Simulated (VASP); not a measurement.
# Ta27SiN27 (a cell with a defect) in VASP: a series of runs

The runs below take Ta27SiN27 (a cell with a defect) through single point, with PBEsol.

Everything below comes from runs of VASP 6.6.1. Logs are shortened: lines on timing, memory, paths and dates and some standing lists are left out, and cuts for length are marked.

### 1 The cell of the first run

The cell holds a defect, 55 atoms: a = 8.969 Å, b = 8.969 Å, c = 8.688 Å, α = 90.00°, β = 90.00°, γ = 120.00°.

### 2 Single point, PBEsol

Contents of INCAR:

```
SYSTEM = Ta27SiN27
PREC     = Accurate       ! precision mode
ENCUT    = 520            ! plane-wave cutoff, eV
EDIFF    = 1E-7           ! SCF threshold, eV
ISMEAR   = 1              ! smearing method
SIGMA    = 0.1            ! smearing width, eV
LREAL    = Auto         
LASPH    = .TRUE.         ! aspherical terms in the spheres
NELM     = 60             ! most SCF steps
ALGO     = Normal         ! electronic algorithm
ISIF     = 2              ! what is computed and relaxed
LWAVE    = .FALSE.        ! write WAVECAR
LCHARG   = .TRUE.         ! write CHGCAR
GGA      = PS             ! functional
LELF     = .TRUE.         ! ELF
LVHAR    = .TRUE.       
NBANDS   = 251            ! bands
LUSENCCL = .FALSE.
```

Contents of KPOINTS:

```
regular mesh
0
G
  2 2 2
  0 0 0
```

Contents of POSCAR:

```
Ta27SiN27
1.0
    7.7675072900      4.4845723700      0.0000000000
   -7.7675072400      4.4845724600      0.0000000000
    0.0000000000      0.0000000000      8.6876379800
Ta N Si
27 27 1
Direct
   -0.0168742759     -0.0368980745     -0.0412574742
    0.3355540034      0.6679887134     -0.0008799860
    0.6694233981      0.3357455673     -0.0021296928
    0.0044878475      0.6707033836      0.1665384772
    0.3648066401      0.3557122190      0.1665373262
    0.6701926673      0.0037911042      0.1665421606
   -0.0059812279      0.3557093265      0.1665406643
    0.3367046273      0.0037938358      0.1665372111
    0.6693218249      0.6706951140      0.1665390528
   -0.0169055446     -0.0368853137      0.3742795231
    0.3355530033      0.6679901594      0.3339532571
    0.6694148557      0.3357380548      0.3352039998
    0.0021161617      0.6615143241      0.5029978240
    0.3330893156      0.3286223763      0.5011674071
    0.6648021226     -0.0012980569      0.5001007190
   -0.0013499423      0.3286344299      0.5011660258
    0.3369984426     -0.0012912946      0.5000974960
    0.6624974561      0.6614894150      0.5030047304
   -0.0039041076     -0.0109028781      0.6665331835
    0.3338757868      0.6646338972      0.6665373273
    0.6676552886      0.3321947752      0.6665396295
    0.0021132851      0.6614978009      0.8300756796
    0.3330948191      0.3286231164      0.8318997657
    0.6648127998     -0.0012978078      0.8329773889
   -0.0013486582      0.3286306930      0.8318970031
    0.3370099659     -0.0012936754      0.8329745112
    0.6625060411      0.6614980000      0.8300794781
    0.1381421202      0.8642258987     -0.0032352867
    0.4667243955      0.5370397497     -0.0073182147
    0.7979965453      0.2035983919     -0.0008883888
    0.0734426140      0.5370450147     -0.0073103875
    0.4087148988      0.2035987746     -0.0008874679
    0.7292131610      0.8642306131     -0.0032203230
    0.1292272642      0.2553309132     -0.0035406632
    0.4669149680      0.9307137019      0.0023397614
    0.8019298214      0.6007356787     -0.0017785041
    0.1381250505      0.8642389546      0.3363011910
    0.4667202391      0.5370385544      0.3403917160
    0.7979845740      0.2035945313      0.3339699475
    0.0734436655      0.5370553355      0.3403844643
    0.4087122103      0.2035954425      0.3339606239
    0.7291821495      0.8642089997      0.3363132772
    0.1292198622      0.2553133406      0.3366087545
    0.4669028207      0.9307097941      0.3307359269
    0.8019201673      0.6007295007      0.3348629405
    0.1355368386      0.8634966372      0.6665361763
    0.4603513432      0.5299082816      0.6665380180
    0.7979480611      0.2000311469      0.6665342195
    0.0726791847      0.5299182826      0.6665329533
    0.4051962954      0.2000275159      0.6665352554
    0.7310495125      0.8634813217      0.6665346799
    0.1289560297      0.2547962737      0.6665253563
    0.4652959755      0.9274885313      0.6665367518
    0.7987211327      0.5943166937      0.6665362914
    0.0677112346      0.1322991375      0.1665187941
```

Potentials or basis: VASP PAW PBE potentials, release 64 (Ta_pv, N, Si).

Run with:

```console
cat potpaw_PBE.64/Ta_pv/POTCAR potpaw_PBE.64/N/POTCAR potpaw_PBE.64/Si/POTCAR > POTCAR
mpirun -np 1 vasp_std > vasp.out
```

OUTCAR:

```text
SYSTEM = Ta27SiN27
   PREC = Accurate
   ENCUT = 520
   EDIFF = 1E-7
   ISMEAR = 1
   LREAL = Auto
   LASPH = .TRUE.
   NELM = 60
   ISIF = 2
   GGA = PS

 ion  position               nearest neighbor table
   1  0.983  0.963  0.959-  28 2.02  33 2.02  55 2.23  34 2.29  19 2.55  22 3.01  27 3.01  26 3.22
                            24 3.22   4 3.27   9 3.27  23 3.39  25 3.39   8 3.51   6 3.51
   2  0.336  0.668  0.999-  31 2.04  29 2.04  35 2.04  20 2.89  11 2.91   5 3.28   7 3.28  24 3.29
                            26 3.29  22 3.31  27 3.31   9 3.32   4 3.32   6 3.34   8 3.34  25 3.36
   3  0.669  0.336  0.998-  32 2.03  30 2.03  36 2.06  21 2.88  12 2.93   5 3.18   7 3.18  27 3.29
                            22 3.29  23 3.32  25 3.32   8 3.32   6 3.32  26 3.33  24 3.33   9 3.34
   4  0.004  0.671  0.167-  37 2.13  28 2.13  36 2.17  45 2.17  40 2.20  31 2.20   7 2.78  13 2.92
                            22 2.92   8 2.98   9 3.01  10 3.27   1 3.27  11 3.32   2 3.32   3 3.34
   5  0.365  0.356  0.167-  38 2.07  29 2.07  32 2.16  41 2.16  34 2.36  43 2.36  55 2.40   9 2.78
                            14 2.92  23 2.92   8 3.04  12 3.18   3 3.18   2 3.28  11 3.28   7 3.33
   6  0.670  0.004  0.167-  39 2.14  30 2.14  35 2.14  44 2.14  33 2.16  42 2.16  15 2.90  24 2.90
                             9 2.98   8 2.99   7 3.04  55 3.15  12 3.32   3 3.32  11 3.34   2 3.34
   7  0.994  0.356  0.167-  31 2.07  40 2.07  30 2.16  39 2.16  43 2.36  34 2.36  55 2.40   4 2.78
                            16 2.92  25 2.92   6 3.04   3 3.18  12 3.18  11 3.28   2 3.28   5 3.33
   8  0.337  0.004  0.167-  41 2.14  32 2.14  44 2.14  35 2.14  28 2.16  37 2.16  17 2.90  26 2.90
                             4 2.98   6 2.99   5 3.04  55 3.15  12 3.32   3 3.32  11 3.34   2 3.34
   9  0.669  0.671  0.167-  42 2.13  33 2.13  36 2.17  45 2.17  38 2.20  29 2.20   5 2.78  27 2.92
                            18 2.92   6 2.98   4 3.01  10 3.27   1 3.27  11 3.32   2 3.32   3 3.34
  10  0.983  0.963  0.374-  42 2.02  37 2.02  55 2.23  43 2.29  19 2.55  13 3.01  18 3.01  15 3.22
                            17 3.22   9 3.27   4 3.27  16 3.39  14 3.39   6 3.51   8 3.51
  11  0.336  0.668  0.334-  40 2.04  38 2.04  44 2.04  20 2.89   2 2.91   5 3.28   7 3.28  15 3.29
                            17 3.29  18 3.31  13 3.31   9 3.32   4 3.32   6 3.34   8 3.34  16 3.36
  12  0.669  0.336  0.335-  41 2.03  39 2.03  45 2.06  21 2.88   3 2.93   5 3.18   7 3.18  18 3.29
                            13 3.29  14 3.32  16 3.32   8 3.32   6 3.32  17 3.33  15 3.33   9 3.34
  13  0.002  0.662  0.503-  40 2.09  49 2.14  46 2.14  54 2.15  37 2.16  45 2.16  22 2.84   4 2.92
                            16 2.97  10 3.01  17 3.01  18 3.05  20 3.28  19 3.29  12 3.29  21 3.30
  14  0.333  0.329  0.501-  50 2.14  47 2.14  41 2.14  43 2.15  38 2.15  52 2.15  23 2.87   5 2.92
                            18 2.97  17 2.98  16 3.00  21 3.31  12 3.32  20 3.34  19 3.36  11 3.36
  15  0.665  0.999  0.500-  42 2.12  53 2.13  44 2.15  48 2.15  51 2.15  39 2.17  24 2.89   6 2.90
                            17 2.94  16 2.98  18 3.01  10 3.22  11 3.29  21 3.31  20 3.31  12 3.33
  16  0.999  0.329  0.501-  48 2.14  49 2.14  39 2.14  43 2.15  40 2.15  52 2.15  25 2.87   7 2.92
                            13 2.97  15 2.98  14 3.00  21 3.31  12 3.32  20 3.34  19 3.36  11 3.36
  17  0.337  0.999  0.500-  37 2.12  53 2.13  44 2.15  50 2.15  46 2.15  41 2.17  26 2.89   8 2.90
                            15 2.94  14 2.98  13 3.01  10 3.22  11 3.29  21 3.31  20 3.31  12 3.33
  18  0.662  0.661  0.503-  38 2.09  47 2.14  51 2.14  54 2.15  42 2.16  45 2.16  27 2.84   9 2.92
                            14 2.97  10 3.01  15 3.01  13 3.05  20 3.28  19 3.29  12 3.29  21 3.30
  19  0.996  0.989  0.667-  46 2.06  51 2.06  52 2.06   1 2.55  10 2.55  13 3.29  27 3.29  18 3.29
[... 8 lines left out ...]
                            27 2.97  26 2.98  25 3.00  21 3.31   3 3.32  20 3.34  19 3.36   2 3.36
  24  0.665  0.999  0.833-  33 2.12  53 2.13  35 2.15  48 2.15  51 2.15  30 2.17  15 2.89   6 2.90
                            26 2.94  25 2.98  27 3.01   1 3.22   2 3.29  21 3.31  20 3.31   3 3.33
  25  0.999  0.329  0.832-  48 2.14  49 2.14  30 2.14  34 2.15  31 2.15  52 2.15  16 2.87   7 2.92
                            22 2.97  24 2.98  23 3.00  21 3.31   3 3.32  20 3.34  19 3.36   2 3.36
  26  0.337  0.999  0.833-  28 2.12  53 2.13  35 2.15  50 2.15  46 2.15  32 2.17  17 2.89   8 2.90
                            24 2.94  23 2.98  22 3.01   1 3.22   2 3.29  21 3.31  20 3.31   3 3.33
  27  0.663  0.661  0.830-  29 2.09  47 2.14  51 2.14  54 2.15  33 2.16  36 2.16  18 2.84   9 2.92
                            23 2.97   1 3.01  24 3.01  22 3.05  20 3.28  19 3.29   3 3.29  21 3.30
  28  0.138  0.864  0.997-   1 2.02  26 2.12   4 2.13  22 2.16   8 2.16
  29  0.467  0.537  0.993-   2 2.04   5 2.07  27 2.09  23 2.15   9 2.20
  30  0.798  0.204  0.999-   3 2.03   6 2.14  25 2.14   7 2.16  24 2.17
  31  0.073  0.537  0.993-   2 2.04   7 2.07  22 2.09  25 2.15   4 2.20
  32  0.409  0.204  0.999-   3 2.03   8 2.14  23 2.14   5 2.16  26 2.17
  33  0.729  0.864  0.997-   1 2.02  24 2.12   9 2.13  27 2.16   6 2.16
  34  0.129  0.255  0.996-  55 1.76  23 2.15  25 2.15   1 2.29   5 2.36   7 2.36
  35  0.467  0.931  0.002-   2 2.04   6 2.14   8 2.14  24 2.15  26 2.15
  36  0.802  0.601  0.998-   3 2.06  27 2.16  22 2.16   4 2.17   9 2.17
  37  0.138  0.864  0.336-  10 2.02  17 2.12   4 2.13  13 2.16   8 2.16
  38  0.467  0.537  0.340-  11 2.04   5 2.07  18 2.09  14 2.15   9 2.20
  39  0.798  0.204  0.334-  12 2.03   6 2.14  16 2.14   7 2.16  15 2.17
[... 234 lines left out ...]
   ISTART =      0    job   : 0-new  1-cont  2-samecut
   ICHARG =      2    charge: 1-file 2-atom 10-const
   ISPIN  =      1    spin polarized calculation?
   LNONCOLLINEAR =      F non collinear calculations
   LSORBIT =      F    spin-orbit coupling
   LASPH  =      T    aspherical Exc in radial PAW
   ENCUT  =  520.0 eV  38.22 Ry    6.18 a.u.  16.68 16.68 16.15*2*pi/ulx,y,z
   NELM   =     60;   NELMIN=  2; NELMDL= -5     # of ELM steps
   EDIFF  = 0.1E-06   stopping-criterion for ELM
   LREAL  =      T    real-space projection
   EDIFFG = 0.1E-05   stopping-criterion for IOM
   NSW    =      0    number of steps for IOM
   IBRION =     -1    ionic relax: 0-MD 1-quasi-New 2-CG
   NFREE  =      0    steps in history (QN), initial steepest desc. (CG)
   ISIF   =      2    stress and relaxation
   ISYM   =      2    0-nonsym 1-usesym 2-fastsym
   POTIM  = 0.5000    time-step for ionic-motion
   TEBEG  =    0.0;   TEEND  =   0.0 temperature during run
   PSTRESS=    0.0 pullay stress
   NELECT =     436.0000    total number of electrons
   NUPDOWN=      -1.0000    fix difference up-down
   EMIN   =  10.00;   EMAX   =-10.00  energy-range for DOS
   EFERMI =   0.00;   METHOD = LEGACY
   ISMEAR =     1;   SIGMA  =   0.10  broadening in eV -4-tet -1-fermi 0-gaus
   EFERMI_NEDOS =   21; number of points for ismear=-14 and -15
   IALGO  =     38    algorithm
   IMIX   =      4    mixing-type and parameters
     AMIX     =   0.40;   BMIX     =  1.00
     AMIX_MAG =   1.60;   BMIX_MAG =  1.00
  volume/ion in A,a.u.               =      11.00        74.26
  Fermi-wavevector in a.u.,A,eV,Ry     =   1.467548  2.773263 29.302811  2.153696
  Thomas-Fermi vector in A             =   2.583152
   LORBIT       =      0    0 simple, 1 ext, 2 COOP (PROOUT), +10 PAW based schemes
   GGA     = PS    functional components
   LHFCALC =     F    Hartree Fock is set to
   AEXX    =    0.0000 exact exchange contribution
   IVDW    =     0    specifies the selected vdW correction
   LEPSILON=     F    determine dielectric tensor
   LRPA    =     F    only Hartree local field effects (RPA)
 non-spin polarized calculation
 Methfessel and Paxton  Order N= 1 SIGMA  =   0.10
  energy-cutoff  :      520.00
  volume of cell :      605.25
 maximum number of plane-waves:     16316
 NGX is ok and might be reduce to    70
   NGX = 33   NGY = 33   NGZ = 33

 number of electron     436.0000001 magnetization

 Free energy of the ion-electron system (eV)
  ---------------------------------------------------
  ext. energy  EPLUGINS =         0.00000000
  ---------------------------------------------------
  free energy    TOTEN  =      -638.87834901 eV

  energy without entropy =     -638.88001529  energy(sigma->0) =     -638.87890444

 E-fermi :   8.5860     XC(G=0): -13.3021

 val. band max:        8.5386656265   @ k =   0.5000   0.0000   0.5000
 cond. band min:       8.6025662709   @ k =   0.0000   0.5000   0.5000
 fundamental gap:      0.0639006445
 Fermi energy:         8.5859887258

 k-point     1 :       0.0000    0.0000    0.0000
  band No.  band energies     occupation
      1     -27.8052      2.00000
      2     -27.7510      2.00000
      3     -27.7432      2.00000
      4     -27.6827      2.00000
      5     -27.6486      2.00000
      6     -27.6437      2.00000
[... 1853 lines left out ...]
    229       9.5881     -0.00000
    230       9.6431     -0.00000
 [bands above 230 left out]

------------------------ aborting loop because EDIFF is reached ----------------------------------------

  FORCE on cell =-STRESS in cart. coord.  units (eV):
  Direction    XX          YY          ZZ          XY          YZ          ZX
  --------------------------------------------------------------------------------------
  -------------------------------------------------------------------------------------
  Total       30.5093555     33.4630403     45.2174124     -2.5547027     -0.0058396      0.0007190
  in kB       80.7623961     88.5811998    119.6966148     -6.7626441     -0.0154582      0.0019034
  external PRESSURE =      96.3467369 kB  Pullay stress =       0.0000000 kB

 VOLUME and BASIS-vectors are now :
 -----------------------------------------------------------------------------
  energy-cutoff  :      520.00
  volume of cell :      605.25
      direct lattice vectors                 reciprocal lattice vectors
     7.767507290  4.484572370  0.000000000     0.064370716  0.111493349 -0.000000000
    -7.767507240  4.484572460  0.000000000    -0.064370715  0.111493350  0.000000000
     0.000000000  0.000000000  8.687637980     0.000000000 -0.000000000  0.115106085

 POSITION                                       TOTAL-FORCE (eV/Angst)
 -----------------------------------------------------------------------------------
      0.15554      8.72800      8.32921        -0.011257      0.017005     -0.023581
     -2.58219      4.50046      8.67999         0.001110     -0.001789      0.002773
      2.59185      4.50775      8.66914        -0.002926      0.011085     -0.002927
     -5.17483      3.02794      1.44683        -0.004230      0.003844      0.000732
      0.07064      3.23122      1.44682         0.006677     -0.028384      0.000762
      5.17628      3.02253      1.44686         0.000797      0.000053      0.000135
[... 47 lines left out ...]
      1.58771      6.24718      5.79063        -0.002255      0.002388      0.000268
     -0.50169      0.89696      1.44666        -0.001222      0.005553     -0.000884
 -----------------------------------------------------------------------------------
    total drift:                               -0.003548     -0.004958      0.002174

  FREE ENERGIE OF THE ION-ELECTRON SYSTEM (eV)
  ---------------------------------------------------
  free  energy   TOTEN  =      -638.8783490098 eV

  energy  without entropy=     -638.8800152869  energy(sigma->0) =     -638.87890444
```

It took 8.7 min on 1 × NVIDIA H100 80GB with 1 thread of AMD EPYC 7R13 (Zen 3), shared host; peak memory 2.1 GiB.

Results:

| Item | Value |
| --- | --- |
| Free energy | -638.8783 eV |
| Pressure | 9.6 GPa |
| Largest force | 0.035 eV/Å |
| Band gap on the k mesh | zero (bands 218 and 219 overlap by 0.22 eV) |

Forces on the atoms (eV/Å):
```
Ta  -0.011  0.017 -0.024
Ta   0.001 -0.002  0.003
Ta  -0.003  0.011 -0.003
Ta  -0.004  0.004  0.001
Ta   0.007 -0.028  0.001
Ta   0.001  0.000  0.000
Ta   0.021 -0.020  0.000
Ta   0.000  0.001  0.000
Ta  -0.002  0.005  0.001
Ta  -0.010  0.015  0.030
Ta   0.001 -0.003 -0.005
Ta  -0.003  0.012  0.003
Ta  -0.007 -0.005 -0.002
Ta  -0.003 -0.005 -0.003
Ta  -0.005  0.005 -0.001
Ta   0.004  0.000 -0.004
Ta  -0.001  0.007 -0.001
Ta   0.006  0.005  0.000
Ta  -0.011  0.018 -0.001
Ta  -0.002  0.001  0.001
Ta   0.000 -0.002  0.001
Ta  -0.006 -0.004  0.000
Ta  -0.004 -0.003  0.004
Ta  -0.004  0.006  0.000
Ta   0.004  0.001  0.002
Ta  -0.002  0.006  0.000
Ta   0.006  0.004  0.001
N    0.017  0.003  0.007
N   -0.005  0.005 -0.005
N    0.012 -0.001 -0.003
N   -0.002  0.006 -0.005
N   -0.005 -0.012 -0.003
N   -0.010 -0.012  0.006
N    0.007 -0.013  0.003
N   -0.001  0.001  0.000
N    0.003 -0.005  0.002
N    0.017  0.003 -0.007
N   -0.005  0.005  0.005
N    0.013 -0.001  0.003
N   -0.003  0.006  0.006
N   -0.005 -0.012  0.004
N   -0.010 -0.011 -0.008
N    0.006 -0.012 -0.004
N   -0.001  0.002  0.000
N    0.003 -0.005 -0.002
N    0.000  0.007  0.000
N    0.003  0.000  0.000
N    0.003 -0.002  0.000
N   -0.001 -0.003  0.000
N    0.000 -0.003  0.000
N   -0.006  0.004  0.000
N    0.001 -0.003  0.000
N    0.001  0.000  0.000
N   -0.002  0.002  0.000
Si  -0.001  0.006 -0.001
```

Stress tensor (GPa, compression positive):
```
 8.08 -0.68  0.00
-0.68  8.86  0.00
 0.00  0.00 11.97
```

Caveat: the k points lie up to 0.40 Å⁻¹ apart; the PAW data sets were made with another functional, which shifts forces and pressure a little; spin-orbit coupling is left out, which moves the levels of the heavy elements.

(Continued in part 2 of 2.)

The gap in the log of VASP goes by the Fermi energy; the results here count the filled bands.